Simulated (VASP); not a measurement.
# SnF4 (I4/mmm) in VASP: further runs, part 2 of 2

VASP 6.6.1. The steps go on from the part before.

## (3) Single point, r2SCAN (strain -0.080 along x and y, -0.040 along z)

Contents of POSCAR:

```
SnF4
1.0
   -1.8630000000      1.8630000000      3.8064000000
    1.8630000000     -1.8630000000      3.8064000000
    1.8630000000      1.8630000000     -3.8064000000
Sn F
1 4
Direct
    0.0000000000      0.0000000000      0.0000000000
    0.2370000000      0.2370000000      0.0000000000
    0.7630000000      0.7630000000      0.0000000000
    0.5000000000      0.0000000000      0.5000000000
    0.0000000000      0.5000000000      0.5000000000
```

Contents of INCAR.step1:

```
SYSTEM = SnF4
ALGO = Normal ; EDIFF = 1E-4
ENCUT = 520 ; GGA = PE
ISMEAR = 0 ; LASPH = .True.
LCHARG = .False. ; LREAL = .False.
LWAVE = .True. ; NBANDS = 29
NELM = 100 ; PREC = Accurate
SIGMA = 0.05
```

Contents of INCAR.step2:

```
SYSTEM = SnF4
ALGO = Normal ; EDIFF = 1E-6
ENCUT = 520 ; ISIF = 2
ISMEAR = 0 ; ISTART = 1
LASPH = .True. ; LCHARG = .False.
LMIXTAU = .True. ; LREAL = .False.
LWAVE = .False. ; METAGGA = R2SCAN
NBANDS = 29 ; NELM = 100
PREC = Accurate ; SIGMA = 0.05
```

Contents of KPOINTS:

```
k-points
0
Gamma
  8 8 8
  0 0 0
```

Potentials or basis: VASP PAW PBE potentials, release 64 (Sn_d, F).

On the command line:

```bash
> cat potpaw_PBE.64/Sn_d/POTCAR potpaw_PBE.64/F/POTCAR > POTCAR
> cp INCAR.step1 INCAR
> mpirun -np 1 vasp_std > vasp.out
> cp INCAR.step2 INCAR
> mpirun -np 1 vasp_std > vasp.out
```

OUTCAR:

```text
SYSTEM = SnF4
   EDIFF = 1E-6
   ENCUT = 520
   ISIF = 2
   ISMEAR = 0
   ISTART = 1
   LASPH = .True.
   LREAL = .False.
   METAGGA = R2SCAN
   NELM = 100
   PREC = Accurate

 ion  position               nearest neighbor table
   1  0.000  0.000  0.000-   2 1.80   3 1.80   4 1.86   5 1.86   5 1.86   4 1.86
   2  0.237  0.237  0.000-   1 1.80
   3  0.763  0.763  0.000-   1 1.80
   4  0.500  0.000  0.500-   1 1.86   1 1.86
   5  0.000  0.500  0.500-   1 1.86   1 1.86

  LATTYP: Found a body centered tetragonal cell.
 ALAT       =     3.7260000000
 C/A-ratio  =     2.0431561997

  Lattice vectors:

 A1 = (  -1.8630000000,   1.8630000000,   3.8064000000)
 A2 = (   1.8630000000,  -1.8630000000,   3.8064000000)
 A3 = (   1.8630000000,   1.8630000000,  -3.8064000000)

Analysis of symmetry for initial positions (statically):
=====================================================================
 Subroutine PRICEL returns:
 Original cell was already a primitive cell.

 Routine SETGRP: Setting up the symmetry group for a
 body centered tetragonal supercell.

 Subroutine GETGRP returns: Found 16 space group operations
 (whereof 16 operations were pure point group operations)
 out of a pool of 16 trial point group operations.

The static configuration has the point symmetry D_4h.

Analysis of symmetry for dynamics (positions and initial velocities):
=====================================================================
 Subroutine PRICEL returns:
 Original cell was already a primitive cell.

 Routine SETGRP: Setting up the symmetry group for a
 body centered tetragonal supercell.

 Subroutine GETGRP returns: Found 16 space group operations
 (whereof 16 operations were pure point group operations)
 out of a pool of 16 trial point group operations.

The dynamic configuration has the point symmetry D_4h.

 Subroutine INISYM returns: Found 16 space group operations
 (whereof 16 operations are pure point group operations),
 and found     1 'primitive' translations

----------------------------------------------------------------------------------------

                                     Primitive cell

  volume of cell :      52.8445

  direct lattice vectors                    reciprocal lattice vectors
    -1.863000000  1.863000000  3.806400000     0.000000000  0.268384326  0.131357713
     1.863000000 -1.863000000  3.806400000     0.268384326  0.000000000  0.131357713
     1.863000000  1.863000000 -3.806400000     0.268384326  0.268384326  0.000000000

  length of vectors
     4.629278449  4.629278449  4.629278449     0.298805950  0.298805950  0.379552754

  position of ions in fractional coordinates (direct lattice)
     0.000000000  0.000000000  0.000000000
     0.237000000  0.237000000  0.000000000
     0.763000000  0.763000000  0.000000000
     0.500000000  0.000000000  0.500000000
     0.000000000  0.500000000  0.500000000

  ion indices of the primitive-cell ions
   primitive index   ion index
                 1           1
                 2           2
                 3           3
                 4           4
                 5           5

[... 25 lines left out ...]

 Following reciprocal coordinates:
            Coordinates               Weight
  0.000000  0.000000  0.000000      1.000000
  0.125000  0.000000  0.000000      8.000000
  0.250000  0.000000  0.000000      8.000000
  0.375000  0.000000  0.000000      8.000000
  0.500000  0.000000  0.000000      4.000000
  0.125000  0.125000  0.000000      8.000000
[... 16 lines left out ...]
  0.250000  0.125000  0.125000     16.000000
  0.375000  0.125000  0.125000      8.000000
 [... further k-points ...]
   k-points           NKPTS =     59   k-points in BZ     NKDIM =     59   number of bands    NBANDS=     29
   number of dos      NEDOS =    301   number of ions     NIONS =      5
   total plane-waves  NPLWV =  46656
   dimension x,y,z NGX =    36 NGY =   36 NGZ =   36
   dimension x,y,z NGXF=    72 NGYF=   72 NGZF=   72
   ions per type =               1   4
   NGX,Y,Z   is equivalent  to a cutoff of  12.93, 12.93, 12.93 a.u.
   NGXF,Y,Z  is equivalent  to a cutoff of  25.86, 25.86, 25.86 a.u.
 SYSTEM =  SnF4
   PREC   = accura    normal or accurate (medium, high low for compatibility)
   ISTART =      1    job   : 0-new  1-cont  2-samecut
   ICHARG =      0    charge: 1-file 2-atom 10-const
   ISPIN  =      1    spin polarized calculation?
   LNONCOLLINEAR =      F non collinear calculations
   LSORBIT =      F    spin-orbit coupling
   LASPH  =      T    aspherical Exc in radial PAW
   ENCUT  =  520.0 eV  38.22 Ry    6.18 a.u.   8.61  8.61  8.61*2*pi/ulx,y,z
   NELM   =    100;   NELMIN=  2; NELMDL=  0     # of ELM steps
   EDIFF  = 0.1E-05   stopping-criterion for ELM
   LREAL  =      F    real-space projection
   EDIFFG = 0.1E-04   stopping-criterion for IOM
   NSW    =      0    number of steps for IOM
   IBRION =     -1    ionic relax: 0-MD 1-quasi-New 2-CG
   NFREE  =      0    steps in history (QN), initial steepest desc. (CG)
   ISIF   =      2    stress and relaxation
   ISYM   =      2    0-nonsym 1-usesym 2-fastsym
   POTIM  = 0.5000    time-step for ionic-motion
   TEBEG  =    0.0;   TEEND  =   0.0 temperature during run
   PSTRESS=    0.0 pullay stress
   NELECT =      42.0000    total number of electrons
   NUPDOWN=      -1.0000    fix difference up-down
   EMIN   =  10.00;   EMAX   =-10.00  energy-range for DOS
   EFERMI =   0.00;   METHOD = LEGACY
   ISMEAR =     0;   SIGMA  =   0.05  broadening in eV -4-tet -1-fermi 0-gaus
   EFERMI_NEDOS =   21; number of points for ismear=-14 and -15
   IALGO  =     38    algorithm
   IMIX   =      4    mixing-type and parameters
     AMIX     =   0.40;   BMIX     =  1.00
     AMIX_MAG =   1.60;   BMIX_MAG =  1.00
  volume/ion in A,a.u.               =      10.57        71.32
  Fermi-wavevector in a.u.,A,eV,Ry     =   1.516438  2.865652 31.287727  2.299583
  Thomas-Fermi vector in A             =   2.625827
   LORBIT       =      0    0 simple, 1 ext, 2 COOP (PROOUT), +10 PAW based schemes
   METAGGA = R2SCAN    functional components
   LHFCALC =     F    Hartree Fock is set to
   AEXX    =    0.0000 exact exchange contribution
   IVDW    =     0    specifies the selected vdW correction
   LEPSILON=     F    determine dielectric tensor
   LRPA    =     F    only Hartree local field effects (RPA)
 non-spin polarized calculation
 Gauss-broadening in eV      SIGMA  =   0.05
  energy-cutoff  :      520.00
  volume of cell :       52.84
 maximum number of plane-waves:      1434
 NGX is ok and might be reduce to    36
   NGX = 17   NGY = 17   NGZ = 17

 number of electron      42.0000002 magnetization

 Free energy of the ion-electron system (eV)
  ---------------------------------------------------
  ext. energy  EPLUGINS =         0.00000000
  ---------------------------------------------------
  free energy    TOTEN  =       -48.26951782 eV

  energy without entropy =      -48.26951782  energy(sigma->0) =      -48.26951782

 E-fermi :   2.1119     XC(G=0): -11.5409

 val. band max:        1.9001514610   @ k =   0.5000   0.5000   0.0000
 cond. band min:       7.8266680978   @ k =   0.0000   0.0000   0.0000
 fundamental gap:      5.9265166368
 Fermi energy:         2.1119281763

 k-point     1 :       0.0000    0.0000    0.0000
  band No.  band energies     occupation
      1     -23.6288      2.00000
      2     -23.5408      2.00000
      3     -21.4321      2.00000
      4     -19.5175      2.00000
      5     -17.2522      2.00000
      6     -17.0917      2.00000
[... 757 lines left out ...]
     28      20.2026      0.00000
     29      20.5035      0.00000

 [... further k-points ...]

------------------------ aborting loop because EDIFF is reached ----------------------------------------

  FORCE on cell =-STRESS in cart. coord.  units (eV):
  Direction    XX          YY          ZZ          XY          YZ          ZX
  --------------------------------------------------------------------------------------
  -------------------------------------------------------------------------------------
  Total       17.7496259     17.7496259     14.3706275      0.0000000      0.0000000      0.0000000
  in kB      538.1454364    538.1454364    435.6986252      0.0000000      0.0000000      0.0000000
  external PRESSURE =     503.9964993 kB  Pullay stress =       0.0000000 kB

 VOLUME and BASIS-vectors are now :
 -----------------------------------------------------------------------------
  energy-cutoff  :      520.00
  volume of cell :       52.84
      direct lattice vectors                 reciprocal lattice vectors
    -1.863000000  1.863000000  3.806400000     0.000000000  0.268384326  0.131357713
     1.863000000 -1.863000000  3.806400000     0.268384326  0.000000000  0.131357713
     1.863000000  1.863000000 -3.806400000     0.268384326  0.268384326  0.000000000

 POSITION                                       TOTAL-FORCE (eV/Angst)
 -----------------------------------------------------------------------------------
      0.00000      0.00000      0.00000        -0.000000     -0.000000     -0.000000
      0.00000      0.00000      1.80423         0.000000      0.000000      3.825555
      0.00000      0.00000      5.80857         0.000000      0.000000     -3.825555
      0.00000      1.86300      0.00000        -0.000000     -0.000000     -0.000000
      1.86300      0.00000      0.00000        -0.000000     -0.000000     -0.000000
 -----------------------------------------------------------------------------------
    total drift:                                0.000000      0.000000     -0.000000

  FREE ENERGIE OF THE ION-ELECTRON SYSTEM (eV)
  ---------------------------------------------------
  free  energy   TOTEN  =       -48.2695178179 eV

  energy  without entropy=      -48.2695178179  energy(sigma->0) =      -48.26951782
```

Wall time 4.7 min (1 thread of Intel Xeon Platinum 8488C (Sapphire Rapids), shared host); peak memory 0.26 GiB.

What came out:

```yaml
Free_energy: -48.2695 eV
Pressure: 50.4 GPa
Largest_force: 3.826 eV/Å
Band_gap_on_the_k_mesh: 5.93 eV (least direct gap 6.31 eV)
```

Forces on the atoms (eV/Å):
```
Sn   0.000  0.000  0.000
F    0.000  0.000  3.826
F    0.000  0.000 -3.826
F    0.000  0.000  0.000
F    0.000  0.000  0.000
```

Levels at points of the mesh, in eV from the valence-band top:
```csv
k point,band 18,band 19,band 20,band 21,band 22,band 23,band 24,band 25
"(0.00, 0.00, 0.00)",-1.83,-1.79,-0.38,-0.38,5.93,13.70,15.95,16.00
"(0.50, 0.00, 0.00)",-1.23,-1.19,-0.99,-0.92,9.50,12.05,14.49,15.39
"(0.50, 0.50, 0.00)",-1.32,-0.89,-0.33,0.00,11.41,11.70,12.40,13.23
"(0.50, 0.50, 0.50)",-1.74,-1.74,-0.23,-0.23,7.79,12.44,13.63,15.95
```

Caveat: the cell differs from its parent crystal (strain -0.080 along x and y, -0.040 along z); the cell stands under pressure; the PAW data sets were made with another functional, which shifts forces and pressure a little; spin-orbit coupling is left out, which moves the levels of the heavy elements. A k mesh can miss the band edges.

## (4) Single point, r2SCAN (strain -0.080 along x and y, +0.000 along z)

Changes to POSCAR since step 3:

```diff
@@ -2,5 +2,5 @@
 1.0
-   -1.8630000000      1.8630000000      3.8064000000
-    1.8630000000     -1.8630000000      3.8064000000
-    1.8630000000      1.8630000000     -3.8064000000
+   -1.8630000000      1.8630000000      3.9650000000
+    1.8630000000     -1.8630000000      3.9650000000
+    1.8630000000      1.8630000000     -3.9650000000
 Sn F
```

Contents of INCAR.step1:

```
PREC = Accurate
ENCUT = 520
ISMEAR = 0
SIGMA = 0.05
LREAL = False
LASPH = True
NELM = 60
NBANDS = 29
GGA = PE
ALGO = Normal
EDIFF = 1E-4
LWAVE = True
LCHARG = False
```

Contents of INCAR.step2:

```
PREC = Accurate
ENCUT = 520
EDIFF = 1E-7
ISMEAR = 0
SIGMA = 0.05
LREAL = False
LASPH = True
NELM = 60
ALGO = Normal
ISIF = 2
LWAVE = False
LCHARG = True
METAGGA = R2SCAN
LMIXTAU = True
LELF = True
LVHAR = True
NBANDS = 29
ISTART = 1
```

Contents of KPOINTS:

```
Automatic mesh
0
Gamma
  8 8 8
```

On the command line:

```bash
> cat potpaw_PBE.64/Sn_d/POTCAR potpaw_PBE.64/F/POTCAR > POTCAR
> cp INCAR.step1 INCAR
> mpirun -np 1 vasp_std > vasp.out
> cp INCAR.step2 INCAR
> mpirun -np 1 vasp_std > vasp.out
```

Wall time 4.7 min (1 thread of Intel Xeon Platinum 8488C (Sapphire Rapids), shared host); peak memory 0.26 GiB.

The run converged. Its results:

- Free energy: -48.6414 eV
- Pressure: 36.9 GPa
- Largest force: 1.187 eV/Å
- Band gap on the k mesh: 4.89 eV (least direct gap 5.23 eV)

Forces on the atoms (eV/Å):
```
Sn   0.000  0.000  0.000
F    0.000  0.000  1.187
F    0.000  0.000 -1.187
F    0.000  0.000  0.000
F    0.000  0.000  0.000
```

Stress tensor (GPa, compression positive):
```
49.71  0.00  0.00
 0.00 49.71  0.00
 0.00  0.00 11.18
```

Levels at points of the mesh, in eV from the valence-band top:
| k point | band 17 | band 18 | band 19 | band 20 | band 21 | band 22 | band 23 | band 24 | band 25 | band 26 |
| --- | --- | --- | --- | --- | --- | --- | --- | --- | --- | --- |
| (0.00, 0.00, 0.00) | -2.05 | -1.84 | -1.84 | -0.33 | -0.33 | 4.89 | 12.86 | 15.25 | 15.25 | 15.29 |
| (0.50, 0.00, 0.00) | -1.61 | -1.29 | -1.16 | -1.02 | -1.02 | 8.37 | 11.21 | 13.43 | 14.66 | 15.59 |
| (0.50, 0.50, 0.00) | -2.63 | -1.61 | -1.29 | -0.24 | 0.00 | 10.58 | 10.69 | 11.60 | 12.19 | 15.20 |
| (0.50, 0.50, 0.50) | -2.54 | -1.78 | -1.78 | -0.23 | -0.23 | 6.53 | 11.57 | 12.83 | 15.61 | 16.19 |

Caveat: the cell differs from its parent crystal (strain -0.080 along x and y, +0.000 along z); the cell stands under pressure; the PAW data sets were made with another functional, which shifts forces and pressure a little; spin-orbit coupling is left out, which moves the levels of the heavy elements.

## (5) Overview

```tsv
cell	gap on the mesh (eV)	pressure (GPa)	largest force (eV/Å)
a = 4.500 Å, angles 131.1, 131.1, 71.7°, 5 atoms	7.02	68.7	7.49
a = 4.629 Å, angles 132.5, 132.5, 69.4°, 5 atoms	5.93	50.4	3.83
a = 4.761 Å, angles 133.9, 133.9, 67.2°, 5 atoms	4.89	36.9	1.19
```

Alike in all rows: task single point; level r2SCAN; potentials or basis VASP PAW PBE potentials, release 64 (Sn_d, F); no spin polarisation; k mesh 8 × 8 × 8; cutoff (eV) 520; smearing gaussian 0.05 eV.

Caveats: the cell stands under pressure; the PAW data sets were made with another functional, which shifts forces and pressure a little; spin-orbit coupling is left out, which moves the levels of the heavy elements.

Total energies depend on the potentials used, so only differences within one code and one set of settings carry meaning.
